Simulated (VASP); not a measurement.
# Na2Au: input slips in a relaxation and what they do

Aim: see how common mistakes in a VASP relaxation show up, on Na2Au. The starting structure is a measured crystal structure from the Crystallography Open Database. The first relaxation on each setting starts from this cell expanded by 3 % in volume.

Program: VASP 6.6.1. Level of theory: Kohn-Sham DFT with plane waves and PAW; PBEsol. Results are calculated unless marked as measured.

## (1) The starting structure

It takes space group I4/mcm (No. 140, tetragonal). Conventional cell: a = 7.417 Å, b = 7.417 Å, c = 5.522 Å, α = 90.00°, β = 90.00°, γ = 90.00°. Nearest to Au lie 2 Au at 2.76 Å and 8 Na at 3.12 Å. Nearest to Na lie 4 Au at 3.12 Å and 3 Na at 3.31 to 3.37 Å. Farther neighbours are not listed.

Structure file:

```xyz
6
Lattice="-3.7085 3.7085 2.7610 3.7085 -3.7085 2.7610 3.7085 3.7085 -2.7610" Properties=species:S:1:pos:R:3 pbc="T T T"
Au    0.0000    0.0000    1.3805
Au    0.0000    0.0000    4.1415
Na    1.1719    2.5366    0.0000
Na   -1.1719    2.5366    2.7610
Na    2.5366    1.1719    2.7610
Na    4.8804    1.1719    0.0000
```

## (2) Reference relaxation

This run starts from the cell of an earlier relaxation, which isn't shown; the restart sets up the plane waves anew.

INCAR reads:

```
SYSTEM = Na2Au
PREC = Accurate
ENCUT = 450
EDIFF = 1E-06
NELM = 100
ISMEAR = 1
SIGMA = 0.15
LREAL = .FALSE.
ALGO = Normal
GGA = PS
NBANDS = 31
LASPH = .TRUE.
LORBIT = 11
LWAVE = .FALSE.
LCHARG = .FALSE.
KPAR = 8
IBRION = 2
NSW = 50
ISIF = 3
EDIFFG = -0.006
```

POSCAR reads:

```
Na2Au
1.0
   -3.6333406323      3.6333406323      2.7791840066
    3.6333406323     -3.6333406323      2.7791840066
    3.6333406323      3.6333406323     -2.7791840066
Au Na
2 4
Direct
    0.2500000000      0.2500000000      0.0000000000
    0.7500000000      0.7500000000      0.0000000000
    0.3281711425      0.1718288575      0.5000000000
    0.8281711425      0.3281711425      0.1563422851
    0.6718288575      0.8281711425      0.5000000000
    0.1718288575      0.6718288575      0.8436577149
```

KPOINTS reads:

```
Automatic mesh
0
Gamma
8 8 8
0 0 0
```

PAW data sets: Au and Na_pv (PBE family, release 64).

Command:

```bash
> mpirun -np 8 vasp_std
```

What it wrote:

```text
[banner, memory and clock lines left out]
running    8 mpi-ranks, on    1 nodes
 distrk:  each k-point on    1 cores,    8 groups
 distr:  one band on    1 cores,    1 groups

 POSCAR found type information on POSCAR AuNa
 POSCAR found :  2 types and       6 ions
|                                                                             |
|           W    W    AA    RRRRR   N    N  II  N    N   GGGG   !!!           |
|           W    W   A  A   R    R  NN   N  II  NN   N  G    G  !!!           |
|           W    W  A    A  R    R  N N  N  II  N N  N  G       !!!           |
|           W WW W  AAAAAA  RRRRR   N  N N  II  N  N N  G  GGG   !            |
|           WW  WW  A    A  R   R   N   NN  II  N   NN  G    G                |
|           W    W  A    A  R    R  N    N  II  N    N   GGGG   !!!           |
|                                                                             |
|     For optimal performance we recommend to set                             |
|       NCORE = 2 up to number-of-cores-per-socket                            |
|     NCORE specifies how many cores store one orbital (NPAR=cpu/NCORE).      |
|     This setting can greatly improve the performance of VASP for DFT.       |
|     The default, NCORE=1 might be grossly inefficient on modern             |
|     multi-core architectures or massively parallel machines. Do your        |
|     Unfortunately you need to use the default for GW and RPA                |
|     calculations (for HF NCORE is supported but not extensively tested      |
|     yet).                                                                   |
|                                                                             |

|                                                                             |
|               ----> ADVICE to this user running VASP <----                  |
|                                                                             |
|     You enforced a specific xc type in the INCAR file but a different       |
|     [... a line on the potential file left out ...]
|     I HOPE YOU KNOW WHAT YOU ARE DOING!                                     |
|                                                                             |

 LDA part: xc-table for (Slater+PW92), standard interpolation
 POSCAR, INCAR and KPOINTS ok, starting setup
 FFT: planning ... GRIDC
 FFT: planning ... GRID_SOFT
 FFT: planning ... GRID
 WAVECAR not read
 entering main loop
       N       E                     dE             d eps       ncg     rms          rms(c)
DAV:   1     0.449037855984E+03    0.44904E+03   -0.23566E+04  3665   0.161E+03
DAV:   2     0.195728180683E+02   -0.42947E+03   -0.41239E+03  3784   0.441E+02
DAV:   3    -0.147624330493E+02   -0.34335E+02   -0.33191E+02  4472   0.133E+02
DAV:   4    -0.155453432164E+02   -0.78291E+00   -0.78076E+00  3903   0.204E+01
DAV:   5    -0.155641832097E+02   -0.18840E-01   -0.18838E-01  4704   0.331E+00    0.611E+00
DAV:   6    -0.149080782122E+02    0.65610E+00   -0.23819E+00  3882   0.824E+00    0.281E+00
DAV:   7    -0.148035423740E+02    0.10454E+00   -0.10812E-01  3960   0.180E+00    0.157E+00
DAV:   8    -0.147678092086E+02    0.35733E-01   -0.91484E-02  3980   0.141E+00    0.324E-01
DAV:   9    -0.147674657733E+02    0.34344E-03   -0.48335E-03  3889   0.504E-01    0.207E-01
DAV:  10    -0.147674311611E+02    0.34612E-04   -0.45182E-04  4208   0.142E-01    0.246E-02
DAV:  11    -0.147674251206E+02    0.60405E-05   -0.25496E-05  4171   0.426E-02    0.707E-03
DAV:  12    -0.147674252186E+02   -0.98022E-07   -0.42732E-06  3885   0.194E-02
   1 F= -.14767425E+02 E0= -.14766718E+02  d E =-.147674E+02
 curvature:   0.00 expect dE= 0.000E+00 dE for cont linesearch  0.000E+00
 trial: gam= 0.00000 g(F)=  0.147E-06 g(S)=  0.268E-04 ort = 0.000E+00 (trialstep = 0.100E+01)
 search vector abs. value=  0.269E-04
 bond charge predicted
       N       E                     dE             d eps       ncg     rms          rms(c)
DAV:   1    -0.147677522359E+02   -0.32712E-03   -0.65709E-03  4211   0.862E-01    0.123E-01
DAV:   2    -0.147674471466E+02    0.30509E-03   -0.11499E-03  3959   0.242E-01    0.478E-02
DAV:   3    -0.147674289237E+02    0.18223E-04   -0.34667E-05  4040   0.523E-02    0.263E-02
DAV:   4    -0.147674210680E+02    0.78557E-05   -0.10304E-05  4598   0.330E-02    0.283E-03
DAV:   5    -0.147674209976E+02    0.70393E-07   -0.44042E-07  2046   0.786E-03
   2 F= -.14767421E+02 E0= -.14766712E+02  d E =0.422098E-05
 trial-energy change:    0.000004  1 .order    0.000001   -0.000027    0.000029
 step:   0.4847(harm=  0.4847)  dis= 0.00001  next Energy=   -14.767432 (dE=-0.653E-05)
 bond charge predicted
       N       E                     dE             d eps       ncg     rms          rms(c)
DAV:   1    -0.147675129679E+02   -0.91900E-04   -0.17613E-03  4246   0.444E-01    0.637E-02
DAV:   2    -0.147674327634E+02    0.80204E-04   -0.30777E-04  3924   0.125E-01    0.244E-02
DAV:   3    -0.147674281232E+02    0.46401E-05   -0.93038E-06  4011   0.271E-02    0.134E-02
DAV:   4    -0.147674253775E+02    0.27457E-05   -0.26610E-06  3363   0.170E-02    0.147E-03
DAV:   5    -0.147674251991E+02    0.17843E-06   -0.19652E-07  1941   0.504E-03
   3 F= -.14767425E+02 E0= -.14766717E+02  d E =0.195378E-07
 curvature:  -0.24 expect dE=-0.231E-06 dE for cont linesearch -0.167E-06
 trial: gam=-0.12463 g(F)=  0.291E-06 g(S)=  0.661E-06 ort = 0.431E-05 (trialstep = 0.897E+00)
 search vector abs. value=  0.296E-06
 reached required accuracy - stopping structural energy minimisation
```

It took 46 s on 8 MPI ranks of AMD EPYC 9R14 (Zen 4), shared host; peak memory 2.9 GiB; 6 min of CPU time.

The logs omit lines about the potential files and the build; timing stands in the text.

OUTCAR, selected parts (step 2):

```text
ion  position               nearest neighbor table
   1  0.250  0.250  0.000-   2 2.78   2 2.78   3 3.03   3 3.03   5 3.03   5 3.03   4 3.03   6 3.03
                             4 3.03   6 3.03
   2  0.750  0.750  0.000-   1 2.78   1 2.78   5 3.03   5 3.03   3 3.03   3 3.03   6 3.03   4 3.03
                             4 3.03   6 3.03
   3  0.328  0.172  0.500-   2 3.03   1 3.03   1 3.03   2 3.03
   4  0.828  0.328  0.156-   2 3.03   1 3.03   1 3.03   2 3.03
   5  0.672  0.828  0.500-   1 3.03   2 3.03   2 3.03   1 3.03
   6  0.172  0.672  0.844-   2 3.03   1 3.03   1 3.03   2 3.03

  LATTYP: Found a body centered tetragonal cell.
 ALAT       =     7.2666812646
 C/A-ratio  =     0.7649114927

 Subroutine GETGRP returns: Found 16 space group operations
 (whereof  8 operations were pure point group operations)

The static configuration has the point symmetry C_4h.
 The point group associated with its full space group is D_4h.

 Found     59 irreducible k-points:

   k-points           NKPTS =     59   k-points in BZ     NKDIM =     59   number of bands    NBANDS=     31

   dimension x,y,z NGX =    40 NGY =   40 NGZ =   40
   dimension x,y,z NGXF=    80 NGYF=   80 NGZF=   80

   ENCUT  =  450.0 eV  33.07 Ry    5.75 a.u.  10.10 10.10 10.10*2*pi/ulx,y,z

   NELECT =      50.0000    total number of electrons

 k-points in reciprocal lattice and weights: Automatic mesh
   0.00000000  0.00000000  0.00000000       0.002
   0.12500000  0.00000000  0.00000000       0.016
   0.25000000  0.00000000  0.00000000       0.016
   0.37500000  0.00000000  0.00000000       0.016
   0.50000000  0.00000000  0.00000000       0.008
   0.12500000  0.12500000  0.00000000       0.016
   0.25000000  0.12500000  0.00000000       0.031
   0.37500000  0.12500000  0.00000000       0.031
   0.50000000  0.12500000  0.00000000       0.031
[...]
-0.37500000 -0.37500000  0.37500000       0.004
   0.50000000  0.50000000  0.50000000       0.002

 average (electrostatic) potential at core
       1 -70.5463       2 -70.5463       3 -47.1301       4 -47.1301       5 -47.1301
       6 -47.1301

 E-fermi :   2.7786

 k-point     1 :       0.0000    0.0000    0.0000
  band No.  band energies     occupation
    ...
     19      -0.9901      2.00000
     20      -0.9509      2.00000
     21      -0.4515      2.00000
     22      -0.0764      2.00000
     23      -0.0764      2.00000
     24       3.5455     -0.00000
     25       3.5818     -0.00000
     26       3.5818     -0.00000
     27       4.1393     -0.00000
     28       4.8789     -0.00000
    ...

 k-point     2 :       0.1250    0.0000    0.0000
  band No.  band energies     occupation
    ...
     20      -0.9697      2.00000
     21      -0.5049      2.00000
     22      -0.1938      2.00000
     23      -0.1937      2.00000
     24       2.7929      0.83861
     25       3.0088     -0.05215
     26       3.5734     -0.00000
     27       4.4017     -0.00000
     28       5.0753     -0.00000
     29       5.2862     -0.00000
    ...

 k-point     3 :       0.2500    0.0000    0.0000
  band No.  band energies     occupation
    ...
     21      -0.6662      2.00000
     22      -0.4984      2.00000
     23      -0.4953      2.00000
     24       1.2257      2.00000
     25       2.7364      1.45548
     26       3.5825     -0.00000
     27       4.1978     -0.00000
     28       4.7308     -0.00000
     29       5.5006     -0.00000
     30       6.0278      0.00000
    ...

  Total        0.0062870      0.0062870      0.0017780      0.0000000      0.0000000      0.0000000
  in kB        0.0686112      0.0686112      0.0194041      0.0000000      0.0000000      0.0000000
  external PRESSURE =       0.0522088 kB  Pullay stress =       0.0000000 kB

  energy-cutoff  :      450.00
  volume of cell :      146.81
      direct lattice vectors                 reciprocal lattice vectors
    -3.633867710  3.633867710  2.779440298     0.000000000  0.137594442  0.179892333
     3.633867710 -3.633867710  2.779440298     0.137594442  0.000000000  0.179892333
     3.633867710  3.633867710 -2.779440298     0.137594442  0.137594442  0.000000000

 POSITION                                       TOTAL-FORCE (eV/Angst)
 -----------------------------------------------------------------------------------
      0.00000      0.00000      1.38972         0.000000      0.000000     -0.000000
      0.00000      0.00000      4.16916         0.000000      0.000000     -0.000000
      1.24882      2.38505      0.00000         0.000868     -0.000868     -0.000000
     -1.24882      2.38505      2.77944        -0.000868     -0.000868     -0.000000
      2.38505      1.24882      2.77944        -0.000868      0.000868      0.000000
      4.88269      1.24882      0.00000         0.000868      0.000868      0.000000
 -----------------------------------------------------------------------------------
    total drift:                               -0.000000     -0.000000      0.000000

  FREE ENERGIE OF THE ION-ELECTRON SYSTEM (eV)
  ---------------------------------------------------
  free  energy   TOTEN  =       -14.7674251991 eV

  energy  without entropy=      -14.7653001373  energy(sigma->0) =      -14.76671685

 reached required accuracy - stopping structural energy minimisation

 total charge
# of ion       s       p       d       tot
------------------------------------------
    1        0.718   0.239   8.713   9.669
    2        0.718   0.239   8.713   9.669
    3        0.096   5.982   0.000   6.078
    4        0.096   5.982   0.000   6.078
    5        0.096   5.982   0.000   6.078
    6        0.096   5.982   0.000   6.078
--------------------------------------------------
tot          1.819  24.408  17.425  43.652

[... 3 further parts left out ...]
```

CONTCAR:

```
Na2Au
   1.00000000000000
    -3.6338677100811743    3.6338677100811743    2.7794402975444812
     3.6338677100811743   -3.6338677100811743    2.7794402975444812
     3.6338677100811743    3.6338677100811743   -2.7794402975444812
  Au              Na
     2     4
Direct
     0.2500000000000000    0.2500000000000000    0.0000000000000000
     0.7500000000000000    0.7500000000000000    0.0000000000000000
     0.3281691592144667    0.1718308407855333    0.5000000000000000
     0.8281691592144667    0.3281691592144667    0.1563383185289423
     0.6718308407855333    0.8281691592144667    0.5000000000000000
     0.1718308407855333    0.6718308407855333    0.8436616814710577
```

The PAW data sets were made with PBE, which is usual practice but a small mismatch for other functionals. The run keeps the 16 symmetry operations of its start, so it cannot find a distortion of lower symmetry.

The reference relaxation ends at 24.468 Å³ an atom.

## (3) Relaxation with too few ionic steps

A slip made on purpose: too few ionic steps. Against step 2 the input has NSW = 2 (also changed: NELM).

INCAR: that of step 2 with these lines changed.

```diff
@@ -4,3 +4,3 @@
 EDIFF = 1E-06
-NELM = 100
+NELM = 60
 ISMEAR = 1
@@ -17,3 +17,3 @@
 IBRION = 2
-NSW = 50
+NSW = 2
 ISIF = 3
```

POSCAR reads:

```
Na2Au
1.0
   -3.7452202099      3.7452202099      2.7883384116
    3.7452202099     -3.7452202099      2.7883384116
    3.7452202099      3.7452202099     -2.7883384116
Au Na
2 4
Direct
    0.2500000000      0.2500000000      0.0000000000
    0.7500000000      0.7500000000      0.0000000000
    0.3420000000      0.1580000000      0.5000000000
    0.8420000000      0.3420000000      0.1840000000
    0.6580000000      0.8420000000      0.5000000000
    0.1580000000      0.6580000000      0.8160000000
```

KPOINTS is that of step 2.

Command:

```bash
> mpirun -np 8 vasp_std
```

What it wrote:

```text
[banner, memory and clock lines left out]
running    8 mpi-ranks, on    1 nodes
[...]
[... a notice as in an earlier step ...]

 [... a notice as in an earlier step ...]

 LDA part: xc-table for (Slater+PW92), standard interpolation
 POSCAR, INCAR and KPOINTS ok, starting setup
[...]
entering main loop
       N       E                     dE             d eps       ncg     rms          rms(c)
DAV:   1     0.440799144156E+03    0.44080E+03   -0.23467E+04  3658   0.157E+03
DAV:   2     0.203817532521E+02   -0.42042E+03   -0.40433E+03  3756   0.429E+02
DAV:   3    -0.144733370434E+02   -0.34855E+02   -0.33257E+02  4570   0.131E+02
DAV:   4    -0.153393187964E+02   -0.86598E+00   -0.86354E+00  3861   0.205E+01
[...]
DAV:  10    -0.146261887569E+02    0.16485E-02   -0.48682E-03  4037   0.448E-01    0.298E-02
DAV:  11    -0.146261964008E+02   -0.76439E-05   -0.13881E-04  4004   0.633E-02    0.944E-03
DAV:  12    -0.146261970095E+02   -0.60872E-06   -0.62572E-06  3924   0.188E-02
   1 F= -.14626197E+02 E0= -.14624930E+02  d E =-.146262E+02
[...]
N       E                     dE             d eps       ncg     rms          rms(c)
DAV:   1    -0.157300641476E+02   -0.11039E+01   -0.22833E+01  4141   0.469E+01    0.664E+00
DAV:   2    -0.148007429196E+02    0.92932E+00   -0.44092E+00  3847   0.153E+01    0.267E+00
DAV:   3    -0.147289507373E+02    0.71792E-01   -0.16879E-01  3847   0.357E+00    0.132E+00
DAV:   4    -0.147002367274E+02    0.28714E-01   -0.42949E-02  4338   0.195E+00    0.204E-01
DAV:   5    -0.146987459182E+02    0.14908E-02   -0.23773E-03  3922   0.455E-01    0.146E-01
DAV:   6    -0.146981956520E+02    0.55027E-03   -0.82513E-04  4475   0.313E-01    0.203E-02
DAV:   7    -0.146981918675E+02    0.37846E-05   -0.20417E-05  4108   0.287E-02    0.960E-03
DAV:   8    -0.146981907129E+02    0.11545E-05   -0.51502E-06  3832   0.257E-02    0.251E-03
DAV:   9    -0.146981906111E+02    0.10178E-06   -0.32932E-07  2165   0.433E-03
   2 F= -.14698191E+02 E0= -.14696867E+02  d E =-.719936E-01
 trial-energy change:   -0.071994  1 .order   -0.070202   -0.096383   -0.044021
 step:   1.6299(harm=  1.8407)  dis= 0.01652  next Energy=   -14.712504 (dE=-0.863E-01)
```

The job ended after 57 s (8 MPI ranks; peak memory 3.2 GiB).

From OUTCAR (step 3):

```text
  Total       -0.8723531     -0.8723531     -0.3163293      0.0000000      0.0000000      0.0000000
  in kB       -9.3363224     -9.3363224     -3.3855015      0.0000000      0.0000000      0.0000000
  external PRESSURE =      -7.3527154 kB  Pullay stress =       0.0000000 kB

 POSITION                                       TOTAL-FORCE (eV/Angst)
 -----------------------------------------------------------------------------------
      0.00000      0.00000      1.37311        -0.000000     -0.000000      0.000000
      0.00000      0.00000      4.11932        -0.000000     -0.000000      0.000000
      1.17654      2.51507     -0.00000         0.175973     -0.175973     -0.000000
     -1.17654      2.51507      2.74622        -0.175973     -0.175973     -0.000000
      2.51507      1.17654      2.74622        -0.175973      0.175973      0.000000
      4.86815      1.17654     -0.00000         0.175973      0.175973      0.000000
 -----------------------------------------------------------------------------------
    total drift:                                0.000000      0.000000      0.000000

  FREE ENERGIE OF THE ION-ELECTRON SYSTEM (eV)
  ---------------------------------------------------
  free  energy   TOTEN  =       -14.6981906111 eV

  energy  without entropy=      -14.6942210663  energy(sigma->0) =      -14.69686743

[... 1 part as in an earlier step ...]

[... 2 further parts left out ...]
[key lines of the parts left out:]
E-fermi :   2.6444
```

The relaxation used up its 2 ionic steps (NSW) before forces and stress met EDIFFG.

[end of part 1 of 2]

[Lines on the potential files, build, host, timing and source positions are cut from VASP's logs without a mark.]

[Logs are printed without paths, hosts, clocks, repeated set-up lines and the standing remarks that a program may print on its own settings, such as how far it seeks lower states.]

[Hosts, paths, dates, database ids (printed as entryN), source tags and the programs' standing remarks are cut or masked in the printed files.]
